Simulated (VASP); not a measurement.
# TiZnH12O6F6 (R-3) in VASP: electric field gradients with r2SCAN

Aim: the electric field gradients of TiZnH12O6F6 with r2SCAN.

All numbers are computed with VASP 6.6.1; they aren't measurements. Logs are shortened: lines on timing, memory, paths and dates and some standing lists are left out, and cuts for length are marked.

## 1. Starting point

Symmetry: R-3, No. 148, trigonal system. Conventional cell: a = 9.661 Å, b = 9.661 Å, c = 10.143 Å, α = 90.00°, β = 90.00°, γ = 120.00°. Around Ti (site symmetry -3) lie 6 F at 1.89 Å. Around Zn (site symmetry -3) lie 6 O at 2.11 Å. Around H (site symmetry 1) lie 1 O at 0.98 Å. H (site symmetry 1) is surrounded by 1 O at 0.98 Å. O (site symmetry 1) has 2 H at 0.98 Å as nearest neighbours. F (site symmetry 1) is surrounded by 2 H at 1.76 to 1.77 Å and 1 Ti at 1.89 Å.

The cell comes from a database or a generator and needn't be the stable form of this composition.

## 2. Electric field gradients, r2SCAN

POSCAR reads:

```
TiZnH12O6F6
1.0
    4.8303011599      2.7887756750      3.3808404389
   -4.8303011599      2.7887756750      3.3808404389
    0.0000000000     -5.5775513499      3.3808404389
Ti Zn H O F
1 1 12 6 6
Direct
    0.5000000000      0.5000000000      0.5000000000
    0.0000000000      0.0000000000      0.0000000000
    0.0449090000      0.3936430000      0.2119780000
    0.1963390000      0.6801000000      0.8297140000
    0.1702860000      0.8036610000      0.3199000000
    0.2119780000      0.0449090000      0.3936430000
    0.3199000000      0.1702860000      0.8036610000
    0.3936430000      0.2119780000      0.0449090000
    0.6063570000      0.7880220000      0.9550910000
    0.6801000000      0.8297140000      0.1963390000
    0.7880220000      0.9550910000      0.6063570000
    0.8297140000      0.1963390000      0.6801000000
    0.8036610000      0.3199000000      0.1702860000
    0.9550910000      0.6063570000      0.7880220000
    0.0607500000      0.7032080000      0.8756350000
    0.1243650000      0.9392500000      0.2967920000
    0.2967920000      0.1243650000      0.9392500000
    0.7032080000      0.8756350000      0.0607500000
    0.8756350000      0.0607500000      0.7032080000
    0.9392500000      0.2967920000      0.1243650000
    0.2450580000      0.5588480000      0.3656480000
    0.3656480000      0.2450580000      0.5588480000
    0.4411520000      0.6343520000      0.7549420000
    0.5588480000      0.3656480000      0.2450580000
    0.6343520000      0.7549420000      0.4411520000
    0.7549420000      0.4411520000      0.6343520000
```

INCAR.step1 reads:

```
PREC = Accurate
ENCUT = 520
ISMEAR = -1
SIGMA = 0.02
LREAL = Auto
LASPH = T
NELM = 60
NBANDS = 76
GGA = PE
ALGO = Normal
EDIFF = 1E-4
LWAVE = T
LCHARG = F
```

INCAR.step2 reads:

```
PREC = Accurate
ENCUT = 520
EDIFF = 1E-8
ISMEAR = -1
SIGMA = 0.02
LREAL = Auto
LASPH = T
NELM = 60
ALGO = Normal
ISIF = 2
LWAVE = F
LCHARG = F
METAGGA = R2SCAN
LMIXTAU = T
LEFG = T
NBANDS = 76
ISTART = 1
```

KPOINTS reads:

```
regular mesh
0
Gamma
  3 3 3
```

Potentials or basis: VASP PAW PBE potentials, release 64 (Ti_sv, Zn, H, O, F).

Command:

```bash
$ cat potpaw_PBE.64/Ti_sv/POTCAR potpaw_PBE.64/Zn/POTCAR potpaw_PBE.64/H/POTCAR potpaw_PBE.64/O/POTCAR potpaw_PBE.64/F/POTCAR > POTCAR
$ cp INCAR.step1 INCAR
$ mpirun -np 1 vasp_std > vasp.out
$ cp INCAR.step2 INCAR
$ mpirun -np 1 vasp_std > vasp.out
```

OUTCAR:

```text
PREC = Accurate
   ENCUT = 520
   EDIFF = 1E-8
   ISMEAR = -1
   LREAL = Auto
   LASPH = T
   NELM = 60
   ISIF = 2
   METAGGA = R2SCAN
   ISTART = 1

 ion  position               nearest neighbor table
   1  0.500  0.500  0.500-  21 1.89  26 1.89  24 1.89  23 1.89  25 1.89  22 1.89
   2  0.000  0.000  0.000-  15 2.11  20 2.11  19 2.11  16 2.11  18 2.11  17 2.11
   3  0.045  0.394  0.212-  20 0.98
   4  0.196  0.680  0.830-  15 0.98
   5  0.170  0.804  0.320-  16 0.98
   6  0.212  0.045  0.394-  16 0.98
   7  0.320  0.170  0.804-  17 0.98
   8  0.394  0.212  0.045-  17 0.98
   9  0.606  0.788  0.955-  18 0.98
  10  0.680  0.830  0.196-  18 0.98
  11  0.788  0.955  0.606-  19 0.98
  12  0.830  0.196  0.680-  19 0.98
  13  0.804  0.320  0.170-  20 0.98
  14  0.955  0.606  0.788-  15 0.98
  15  0.061  0.703  0.876-   4 0.98  14 0.98   2 2.11
  16  0.124  0.939  0.297-   5 0.98   6 0.98   2 2.11
  17  0.297  0.124  0.939-   7 0.98   8 0.98   2 2.11
  18  0.703  0.876  0.061-  10 0.98   9 0.98   2 2.11
  19  0.876  0.061  0.703-  12 0.98  11 0.98   2 2.11
  20  0.939  0.297  0.124-  13 0.98   3 0.98   2 2.11
  21  0.245  0.559  0.366-   1 1.89
  22  0.366  0.245  0.559-   1 1.89
  23  0.441  0.634  0.755-   1 1.89
  24  0.559  0.366  0.245-   1 1.89
  25  0.634  0.755  0.441-   1 1.89
  26  0.755  0.441  0.634-   1 1.89

  LATTYP: Found a trigonal (rhomboedric) cell.
 ALAT       =     6.5222052355
 COS(alpha) =    -0.0969567182

  Lattice vectors:

 A1 = (   4.8303011599,   2.7887756750,   3.3808404389)
 A2 = (  -4.8303011599,   2.7887756750,   3.3808404389)
 A3 = (   0.0000000000,  -5.5775513499,   3.3808404389)

Analysis of symmetry for initial positions (statically):
=====================================================================
 Subroutine PRICEL returns:
 Original cell was already a primitive cell.

 Routine SETGRP: Setting up the symmetry group for a
 trigonal (rhombohedral) supercell.

 Subroutine GETGRP returns: Found  6 space group operations
 (whereof  6 operations were pure point group operations)
 out of a pool of 12 trial point group operations.

[... 629 lines left out ...]
     69       7.4153      0.00000
 [bands above 69 left out]

------------------------ aborting loop because EDIFF is reached ----------------------------------------

  FORCE on cell =-STRESS in cart. coord.  units (eV):
  Direction    XX          YY          ZZ          XY          YZ          ZX
  --------------------------------------------------------------------------------------
  -------------------------------------------------------------------------------------
  Total       -3.7319550     -3.7319550     -7.4343059      0.0000036     -0.0000000      0.0000000
  in kB      -21.8818112    -21.8818112    -43.5900424      0.0000208     -0.0000000      0.0000000
  external PRESSURE =     -29.1178883 kB  Pullay stress =       0.0000000 kB

 VOLUME and BASIS-vectors are now :
 -----------------------------------------------------------------------------
  energy-cutoff  :      520.00
  volume of cell :      273.25
      direct lattice vectors                 reciprocal lattice vectors
     4.830301160  2.788775675  3.380840439     0.103513214  0.059763382  0.098594814
    -4.830301160  2.788775675  3.380840439    -0.103513214  0.059763382  0.098594814
     0.000000000 -5.577551350  3.380840439     0.000000000 -0.119526764  0.098594814

 POSITION                                       TOTAL-FORCE (eV/Angst)
 -----------------------------------------------------------------------------------
      0.00000      0.00000      5.07126         0.000000     -0.000000      0.000000
      0.00000      0.00000      0.00000         0.000000     -0.000000      0.000000
     -1.68449      0.04070      2.19934        -0.018854      0.008721     -0.488355
     -2.33671     -2.18358      5.76823        -0.290372     -0.132971     -0.057182
     -3.05939      0.93186      4.37429        -0.260342      0.184984      0.057182
      0.80699     -1.47916      2.19934         0.001875     -0.020689     -0.488355
[... 18 lines left out ...]
     -0.58249      1.41388      6.18845         0.048375     -0.137606     -0.222607
      1.51570     -0.20249      6.18845        -0.143358      0.026909     -0.222607
 -----------------------------------------------------------------------------------
    total drift:                               -0.000000      0.000000     -0.000000

  FREE ENERGIE OF THE ION-ELECTRON SYSTEM (eV)
  ---------------------------------------------------
  free  energy   TOTEN  =      -163.0830409967 eV

  energy  without entropy=     -163.0830409967  energy(sigma->0) =     -163.08304100

 Electric field gradients (V/A^2)
---------------------------------------------------------------------
 ion       V_xx      V_yy      V_zz      V_xy      V_xz      V_yz
---------------------------------------------------------------------
   1       3.915     3.915    -7.831     0.000     0.000    -0.000
   2      -0.534    -0.534     1.068    -0.000    -0.000    -0.000
   3     -15.797   -18.221    34.018     2.387     2.636     4.621
   4      13.734    -1.545   -12.189    25.107     9.433     7.648
   5      24.018   -11.829   -12.189   -19.169   -11.340     4.346
   6     -15.547   -18.471    34.018    -2.243    -5.320    -0.027
[... 18 lines left out ...]
  25     -33.223    21.862    11.361   -19.925   -16.237    29.167
  26      25.346   -36.707    11.361   -13.890    33.378    -0.522
---------------------------------------------------------------------

 Electric field gradients after diagonalization (V/A^2)
 (convention: |V_zz| > |V_xx| > |V_yy|)
----------------------------------------------------------------------
 ion       V_xx      V_yy      V_zz     asymmetry (V_yy - V_xx)/ V_zz
----------------------------------------------------------------------
   1       3.915     3.915    -7.831       0.000
   2      -0.534    -0.534     1.068       0.000
   3     -19.818   -14.766    34.584       0.146
   4     -20.202   -15.227    35.429       0.140
   5     -20.202   -15.227    35.429       0.140
   6     -19.818   -14.766    34.584       0.146
[... 18 lines left out ...]
  25     -40.814   -13.021    53.834       0.516
  26     -40.814   -13.021    53.834       0.516
----------------------------------------------------------------------

           NMR quadrupolar parameters

 Cq : quadrupolar parameter    Cq=e*Q*V_zz/h
 eta: asymmetry parameters     (V_yy - V_xx)/ V_zz
 Q  : nuclear electric quadrupole moment in mb (millibarn)
----------------------------------------------------------------------
 ion       Cq(MHz)       eta       Q (mb)
----------------------------------------------------------------------
   1      -0.019       0.000       1.000
   2       0.003       0.000       1.000
   3       0.084       0.146       1.000
   4       0.086       0.140       1.000
   5       0.086       0.140       1.000
   6       0.084       0.146       1.000
[... 18 lines left out ...]
  25       0.130       0.516       1.000
  26       0.130       0.516       1.000
----------------------------------------------------------------------
```

OSZICAR.step1:

```text
N       E                     dE             d eps       ncg     rms          rms(c)
DAV:   1     0.122004515105E+04    0.12200E+04   -0.56958E+04   912   0.151E+03
DAV:   2     0.226277513145E+02   -0.11974E+04   -0.11282E+04  1048   0.408E+02
DAV:   3    -0.143333107480E+03   -0.16596E+03   -0.16432E+03  1088   0.170E+02
DAV:   4    -0.150550800849E+03   -0.72177E+01   -0.71886E+01  1224   0.358E+01
DAV:   5    -0.150775500451E+03   -0.22470E+00   -0.22459E+00  1328   0.512E+00    0.295E+01
DAV:   6    -0.133151702497E+03    0.17624E+02   -0.54172E+01  1256   0.538E+01    0.105E+01
DAV:   7    -0.133472937912E+03   -0.32124E+00   -0.76787E+00  1152   0.133E+01    0.842E+00
DAV:   8    -0.133405032423E+03    0.67905E-01   -0.44778E-01  1280   0.562E+00    0.373E+00
DAV:   9    -0.133411509321E+03   -0.64769E-02   -0.21092E-01  1144   0.285E+00    0.628E-01
DAV:  10    -0.133409328951E+03    0.21804E-02   -0.54259E-02  1368   0.134E+00    0.457E-01
DAV:  11    -0.133409639073E+03   -0.31012E-03   -0.77355E-03  1128   0.875E-01    0.158E-01
DAV:  12    -0.133409641140E+03   -0.20668E-05   -0.11940E-03  1080   0.249E-01    0.574E-02
DAV:  13    -0.133409712027E+03   -0.70886E-04   -0.26290E-04   760   0.181E-01
   1 F= -.13340971E+03 E0= -.13340971E+03  d E =-.814560E-14
```

It took 7.7 min on 1 thread of AMD EPYC 9R45 (Zen 5), shared host; peak memory 0.4 GiB.

Results:

| Quantity | Value |
| --- | --- |
| Free energy | -163.0830 eV |
| Pressure | -2.9 GPa |
| Largest force | 0.489 eV/Å |
| Band gap on the k mesh | 3.58 eV, direct |

Forces on the atoms (eV/Å):
```
Ti   0.000  0.000  0.000
Zn   0.000  0.000  0.000
H   -0.019  0.009 -0.488
H   -0.290 -0.133 -0.057
H   -0.260  0.185  0.057
H    0.002 -0.021 -0.488
H   -0.030 -0.318  0.057
H    0.017  0.012 -0.488
H   -0.017 -0.012  0.488
H    0.030  0.318 -0.057
H   -0.002  0.021  0.488
H    0.260 -0.185 -0.057
H    0.290  0.133  0.057
H    0.019 -0.009  0.488
O    0.078  0.118 -0.264
O    0.141 -0.009  0.264
O   -0.063  0.127  0.264
O    0.063 -0.127 -0.264
O   -0.141  0.009 -0.264
O   -0.078 -0.118  0.264
F    0.143 -0.027  0.223
F   -0.048  0.138  0.223
F    0.095  0.111 -0.223
F   -0.095 -0.111  0.223
F    0.048 -0.138 -0.223
F   -0.143  0.027 -0.223
```

Stress tensor (GPa, compression positive):
```
-2.19  0.00  0.00
 0.00 -2.19  0.00
 0.00  0.00 -4.36
```

Levels at points of the mesh, in eV from the valence-band top:
```
           k point  band 53  band 54  band 55  band 56  band 57  band 58  band 59  band 60  band 61  band 62
(0.00, 0.00, 0.00)    -0.54    -0.33    -0.33    -0.24    -0.24     3.61     3.61     3.62     5.96     6.02
```

Electric field gradients, principal values (V/Å²):
```
atom      Vxx      Vyy       Vzz
1 Ti    3.915    3.915    -7.831
2 Zn   -0.534   -0.534     1.068
 3 H  -14.766  -19.818    34.584
 4 H  -15.227  -20.202    35.429
 5 H  -15.227  -20.202    35.429
 6 H  -14.766  -19.818    34.584
 7 H  -15.227  -20.202    35.429
 8 H  -14.766  -19.818    34.584
 9 H  -14.766  -19.818    34.584
10 H  -15.227  -20.202    35.429
11 H  -14.766  -19.818    34.584
12 H  -15.227  -20.202    35.429
13 H  -15.227  -20.202    35.429
14 H  -14.766  -19.818    34.584
15 O   28.636  122.100  -150.736
16 O   28.636  122.100  -150.736
17 O   28.636  122.100  -150.736
18 O   28.636  122.100  -150.736
19 O   28.636  122.100  -150.736
20 O   28.636  122.100  -150.736
21 F  -13.021  -40.814    53.834
22 F  -13.021  -40.814    53.834
23 F  -13.021  -40.814    53.834
24 F  -13.021  -40.814    53.834
25 F  -13.021  -40.814    53.834
26 F  -13.021  -40.814    53.834
```

Caveat: the PAW data sets were made with another functional, which shifts forces and pressure a little; an odd mesh through Γ misses points on the zone boundary, where band edges often lie. r2SCAN opens gaps a little over a GGA but as a rule still falls short of measured ones.
